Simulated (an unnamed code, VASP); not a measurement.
# GaSe in two plane-wave programs, part 3 of 3

Wanted: the spread between two codes on one cell, functional and k mesh. The cell is taken from a series of runs on this material, whose earlier steps may have relaxed, scaled, displaced or heated it; both programs get it as it stands.

VASP 6.6.1 and the unnamed code.

So far: Starting point; VASP: zone-centre phonons, PBEsol.

### 3. The unnamed code: zone-centre phonons, PBEsol

Level of this step: the unnamed code beside VASP: Kohn-Sham DFT, plane waves, PBEsol (unnamed code).

The unnamed code runs on its default PAW (the set named soft_2) files.

The same cell, functional and mesh now go to the unnamed code, which takes its cutoff from its data sets.

File input.yaml:

```yaml
crystal:
  lattice:
    - [3.7461993917, 0.0, 0.0]
    - [-1.8730996958, 3.2443038408, 0.0]
    - [0.0, 0.0, 16.3814498279]
  atoms:
    - { symbol: Ga, position: [0.3333333333, 0.6666666667, 0.1757652959] }
    - { symbol: Ga, position: [0.6666666667, 0.3333333333, 0.6757652959] }
    - { symbol: Ga, position: [0.3333333333, 0.6666666667, 0.3242347041] }
    - { symbol: Ga, position: [0.6666666667, 0.3333333333, 0.8242347041] }
    - { symbol: Se, position: [0.3333333333, 0.6666666667, 0.6042015061] }
    - { symbol: Se, position: [0.6666666667, 0.3333333333, 0.1042015061] }
    - { symbol: Se, position: [0.3333333333, 0.6666666667, 0.8957984939] }
    - { symbol: Se, position: [0.6666666667, 0.3333333333, 0.3957984939] }
kpoints:
  mp_grid: { grid: [9, 9, 2] }
hamiltonian:
  xc: pbesol
scf:
  occupations: { method: fixed }
output:
  eigenvalues: true
phonons:
  method: dfpt
```

Command:

```bash
$ dft run input.yaml --threads 16 --pin off --max-ram 61440MiB --backend cuda --events-out ev --progress --plain --runs-dir out
```

Numbers of over 12 decimals in the logs are rounded to 6 here.

What it wrote:

```text
Engine: dft, aarch64-unknown-linux-gnu
Pseudopotentials: kind: paw
Pseudopotential: Ga, paw, valence charge 13, recommended cutoff 420 eV (normal), Ga.paw
Pseudopotential: Se, paw, valence charge 16, recommended cutoff 420 eV (normal), Se.paw
Functional definition: PBEsol
  exchange = pbesol_x
  correlation = pbesol_c
device memory: the entry about to start is reckoned to put 8.3 GiB on a device that reports 182.5 GiB free
GPU FFT provider: cuFFT
GPU libraries: cuBLAS 13.8.1, cuFFT 12.4.0, cuSOLVER 12.3.2
GPU matrix products: emulated (plane waves: as basis.precision tells), large ones in fixed point in workspaces of 1.00 GiB
Crystal: 8 atoms, lattice volume = 199.097 Å³
Basis set: ecut = 420 eV, 3883 PW (Γ), exchange–correlation on 54×54×240 points (8 copies of the dense FFT grid, shifted against one another)
Bands: 70, of which v1, the nominal top of the filled ones, is band 58 counted from 1 (57 counted from 0)
Symmetry: 24 space group operations
k-points: 50 of 162 (irreducible under 2 space group operations, time reversal used)
Non-local potential: Ga, projectors of the file, l = 0: 2, l = 1: 2, l = 2: 3, l = 3: 1
Non-local potential: Se, projectors of the file, l = 0: 2, l = 1: 2, l = 2: 3, l = 3: 1
PAW form: soft (Blöchl's): semilocal exchange-correlation on the pseudo side does not see the compensation charge
PAW frozen core: Ga, regenerated for the run's functional, and the local potential with it (the file was generated under x = pbe(κ = 0.804, μ = 0.219515), c = pbe(β = 0.066725))
PAW frozen core: Se, regenerated for the run's functional, and the local potential with it (the file was generated under x = pbe(κ = 0.804, μ = 0.219515), c = pbe(β = 0.066725))
PAW one-centre angular grid: Ga, 590 points (default); XC on 64 Gauss nodes
PAW one-centre angular grid: Se, 590 points (default); XC on 64 Gauss nodes
Initial density: superposition of atomic densities (neutral atoms: chi_scale 0, normalization atom), corrected by the library's trained network
Initial wavefunctions: pseudopotential atomic-orbital guess
GPU buffer pool allocated for 87480 grid points (all kernels)
GPU transforms: local potential and band sums: pruned to the plane-wave sphere, on 25×25×120
Functional: x = pbesol(κ = 0.804, μ = 0.123457), c = pbesol(β = 0.046)
SCF iter   1: F=—  HF=-36674.096127 eV  |F-HF|=—  |Δ(HF+E_count)|=         —  Δρ=3.05e-3  dr2=2.81e-2  ethr=1.77e-3  ⟨swp⟩=4.7  Hψ=11880  notcnv=0  defer=480
preconditioner: auto → Resta (q_TF=auto, 2.493 Å⁻¹)  ε∞=3.5  [insulator: Δε(μ)=1.044 eV  Ē_g=14.562 eV  n_scr=66 (ndim 8)  ℏωp=22.9 eV  f_vac=0.123  ε∞_Penn≈3.5]
SCF iter   2: F=—  HF=-36674.088685 eV  |F-HF|=—  |Δ(HF+E_count)|=   7.44e-3  Δρ=1.23e-3  dr2=3.20e-3  ethr=2.42e-5  ⟨swp⟩=3.0  Hψ=7035  notcnv=0  defer=498
SCF iter   3: F=—  HF=-36674.088802 eV  |F-HF|=—  |Δ(HF+E_count)|=   1.17e-4  Δρ=6.05e-4  dr2=8.14e-4  ethr=2.76e-6  ⟨swp⟩=2.9  Hψ=4909  notcnv=0  defer=500
SCF iter   4: F=—  HF=-36674.089043 eV  |F-HF|=—  |Δ(HF+E_count)|=   2.40e-4  Δρ=2.02e-4  dr2=9.20e-5  ethr=7.02e-7  ⟨swp⟩=2.0  Hψ=5145  notcnv=0  defer=500
SCF iter   5: F=—  HF=-36674.088702 eV  |F-HF|=—  |Δ(HF+E_count)|=   3.41e-4  Δρ=7.25e-5  dr2=1.17e-5  ethr=7.93e-8  ⟨swp⟩=2.0  Hψ=5050  notcnv=0  defer=350
SCF iter   6: F=—  HF=-36674.088934 eV  |F-HF|=—  |Δ(HF+E_count)|=   2.32e-4  Δρ=1.36e-5  dr2=4.34e-7  ethr=1.01e-8  ⟨swp⟩=2.0  Hψ=4915  notcnv=0  defer=350
SCF iter   7: F=—  HF=-36674.088934 eV  |F-HF|=—  |Δ(HF+E_count)|=   7.05e-7  Δρ=3.36e-6  dr2=2.83e-8  ethr=3.74e-10  ⟨swp⟩=2.0  Hψ=6050  notcnv=0  defer=350
SCF iter   8: F=—  HF=-36674.088934 eV  |F-HF|=—  |Δ(HF+E_count)|=   1.42e-8  Δρ=1.57e-6  dr2=7.12e-9  ethr=2.44e-11  ⟨swp⟩=2.0  Hψ=6050  notcnv=0  defer=350
SCF iter   9: F=—  HF=-36674.088934 eV  |F-HF|=—  |Δ(HF+E_count)|=   1.74e-8  Δρ=4.37e-7  dr2=5.85e-10  ethr=6.13e-12  ⟨swp⟩=3.0  Hψ=5711  notcnv=0  defer=350
SCF iter  10: F=-36674.088934 eV  HF=-36674.088934 eV  |F-HF|=3.64e-11  |Δ(HF+E_count)|=  8.80e-10  Δρ=1.38e-7  dr2=7.03e-11  ethr=1.00e-12  ⟨swp⟩=11.8  Hψ=24646  notcnv=0
SCF 1 converged in 10 iterations: F = -36674.088934 eV  dr2 = 7.03e-11
  greatest PAW one-centre occupation: 1.000 electrons in one spin orbital (limit 2), on the Se atom at site 5 (counted from 0), in its partial waves of l = 2
device memory: the entry about to start is reckoned to put 0.1 GiB (of the 0.4 GiB reckoned in all, the device holds 0.3 GiB already) on a device that reports 182.2 GiB free
device memory: the entry about to start is reckoned to put 3.5 GiB on a device that reports 182.2 GiB free
NSCF: frozen V_eff on 24 k-points, pencils in batches of 32, up to order 280
device memory: the entry about to start is reckoned to put 3.5 GiB on a device that reports 182.2 GiB free
NSCF: frozen V_eff on 24 k-points
device memory: the entry about to start is reckoned to put 9.4 GiB (of the 9.5 GiB reckoned in all, the device holds 0.1 GiB already) on a device that reports 181.7 GiB free
DFPT response loops at q = (0, 0, 0) (fractional): preconditioner auto → Resta (q_TF=auto, 2.493 Å⁻¹)  ε∞=7.6 (no band partly filled); β = 1.00, the filter's whole step (`scf.mixing.beta` (0.50) is not read by the response loops at its default; to damp them type it under 1.00, their step now; it binds the ground state too); Anderson in place of MSR1; while a model of the screening serves, it and β = 1 on shorter waves in the place of filter and β
SCF converged after 10 iterations
Free energy (F): -36674.088934 eV
Harris-Foulkes:  -36674.088934 eV  (|F-HF|=3.64e-11)
Internal energy: -36674.088934 eV  (E = F + TS)
E sigma→0 (E₀):  -36674.088934 eV
Fermi energy:    6.904889 eV
--- Per-component energies (eV) ---
  E_band       = -1902.948901
  E_kinetic    = 936.516934
  E_local      = -19275.163537  (includes V_loc(G=0)·N_el)
  E_nonlocal   = -667.747902
  E_hartree    = 9249.449476
  E_xc         = -686.887929
  E_vxc        = -623.941320  (∫ρ·V_xc dr)
  E_paw        = -15267.976637  (= ΣΔE_a)
  E_vpaw       = -771.509103  (= ΣTr[D̂ρ^β])
  E_aug_tail   = -0.002820  (compensation charges beyond the density's cutoff)
  E_ewald      = -10969.762232
  E_core_change = 7.485713  (= ΣΔE_core)
  E_smearing   = -0.000000  (= −TS)
  E_closure    = 0.000000  (closes the sum)
  Σ components = -36674.088934   (vs F -36674.088934, Δ=0.00e0)
--- Band table (eV; the first three rows and the last of 50) ---
  k-point 0: bands = [... 54 lower, 5.7674, 5.8558, 5.8558, 6.9049, 7.9563, 8.8325, 9.1859, 9.2646, ... 8 higher]
  k-point 1: bands = [... 54 lower, 5.8246, 5.8246, 6.1192, 6.1192, 8.5149, 8.5149, 9.2205, 9.2205, ... 8 higher]
  k-point 2: bands = [... 54 lower, 5.5727, 5.6773, 5.7973, 6.8167, 8.8277, 9.4127, 9.7576, 9.8862, ... 8 higher]
  k-point 49: bands = [... 54 lower, 4.5075, 4.5075, 5.5363, 5.5363, 9.4171, 9.4171, 9.7299, 9.7299, ... 8 higher]
--- Phonons (Γ-DFPT): 4 representative perturbations + reference (Σ response iterations 25) ---
  ASR residual: 6.905e-5 → 0.000e0 eV/Å²; symmetrization residual: 2.429e-9 eV/Å²
  ASR residual per site (eV/Å²): 2.00e-5 2.00e-5 2.00e-5 2.00e-5 6.91e-5 6.91e-5 6.91e-5 6.91e-5
  Γ frequencies (cm⁻¹): 0.00 0.00 0.00 12.72 12.72 22.21 53.92 53.92 54.98 54.98 125.45 127.26 203.82 203.82 203.92 203.92 209.34 209.34 209.40 209.40 236.18 242.27 303.79 304.05
  non-analytic LO–TO correction: not included (Born effective charges unavailable; polar crystals: no LO–TO splitting at Γ)
```

Wall time 5 s (1 × NVIDIA GB200 with 16 threads of Arm Neoverse V2, shared host); peak memory 2.3 GiB.

The column dr2 measures how far the density is from self-consistency, as an energy; F and HF (Harris–Foulkes) agree once it is small.

### 4. Comparison

Known differences besides the potentials themselves: fixed occupations in the unnamed code, narrow Gaussian smearing in VASP; the data sets hold 116 valence electrons in the unnamed code (on its default PAW (the set named soft_2) files) and 76 in VASP; the cutoff is 420 eV in the unnamed code and 500 eV in VASP; the unnamed code makes its cores anew for this functional, VASP keeps those of its PBE data sets. Total energies have different zeros and are not compared.

The two programs side by side:

```tsv
quantity	unnamed code	VASP	difference
optical mode 1 to 2 (cm⁻¹)	12.7	15.7	-3.0
optical mode 3 (cm⁻¹)	22.2	25.5	-3.3
optical mode 4 to 5 (cm⁻¹)	53.9	54.5	-1.02 %
optical mode 6 to 7 (cm⁻¹)	55.0	55.9	-1.68 %
optical mode 8 (cm⁻¹)	125.5	126.1	-0.50 %
optical mode 9 (cm⁻¹)	127.3	127.5	-0.21 %
optical mode 10 to 13 (cm⁻¹)	203.8	204.4	-0.27 %
optical mode 14 to 17 (cm⁻¹)	209.3	209.8	-0.23 %
optical mode 18 (cm⁻¹)	236.2	236.6	-0.19 %
optical mode 19 (cm⁻¹)	242.3	243.2	-0.38 %
optical mode 20 (cm⁻¹)	303.8	304.6	-0.27 %
optical mode 21 (cm⁻¹)	304.1	305.2	-0.36 %
```

Modes are paired by rising frequency, not by their patterns, so a pair may set unlike modes beside each other; they are those without the splitting of longitudinal modes.

### 5. What came out

```yaml
r_m_s_difference_of_the_optical_zone_centre_modes_each_program_s_sorted_by_frequency_zone_centre_phonons_pbesol: 1.3 cm⁻¹
difference_in_optical_mode_6_to_7_zone_centre_phonons_pbesol: -1.7 %
```

**Reading.** The r.m.s. difference of the optical zone-centre modes, each program's sorted by frequency is 1.3 cm⁻¹ (zone-centre phonons, PBEsol). The data sets hold unlike numbers of valence electrons (116 in the unnamed code and 76 in VASP), so part of the differences may come from the potentials. Among the rows given in per cent, the largest difference of the zone-centre phonons, PBEsol pair is in optical mode 6 to 7, -1.7 %. How closely two codes agree says nothing of how well the functional describes the real material.

[Lines on the potential files, build, host, timing and source positions are cut from VASP's logs without a mark.]

[Logs are printed without paths, hosts, clocks, repeated set-up lines and the standing remarks that a program may print on its own settings, such as how far it seeks lower states.]

[Hosts, paths, dates, database ids (printed as entryN), source tags and the programs' standing remarks are cut or masked in the printed files.]

[VASP runs that did not converge can be left out without a line of their own.]
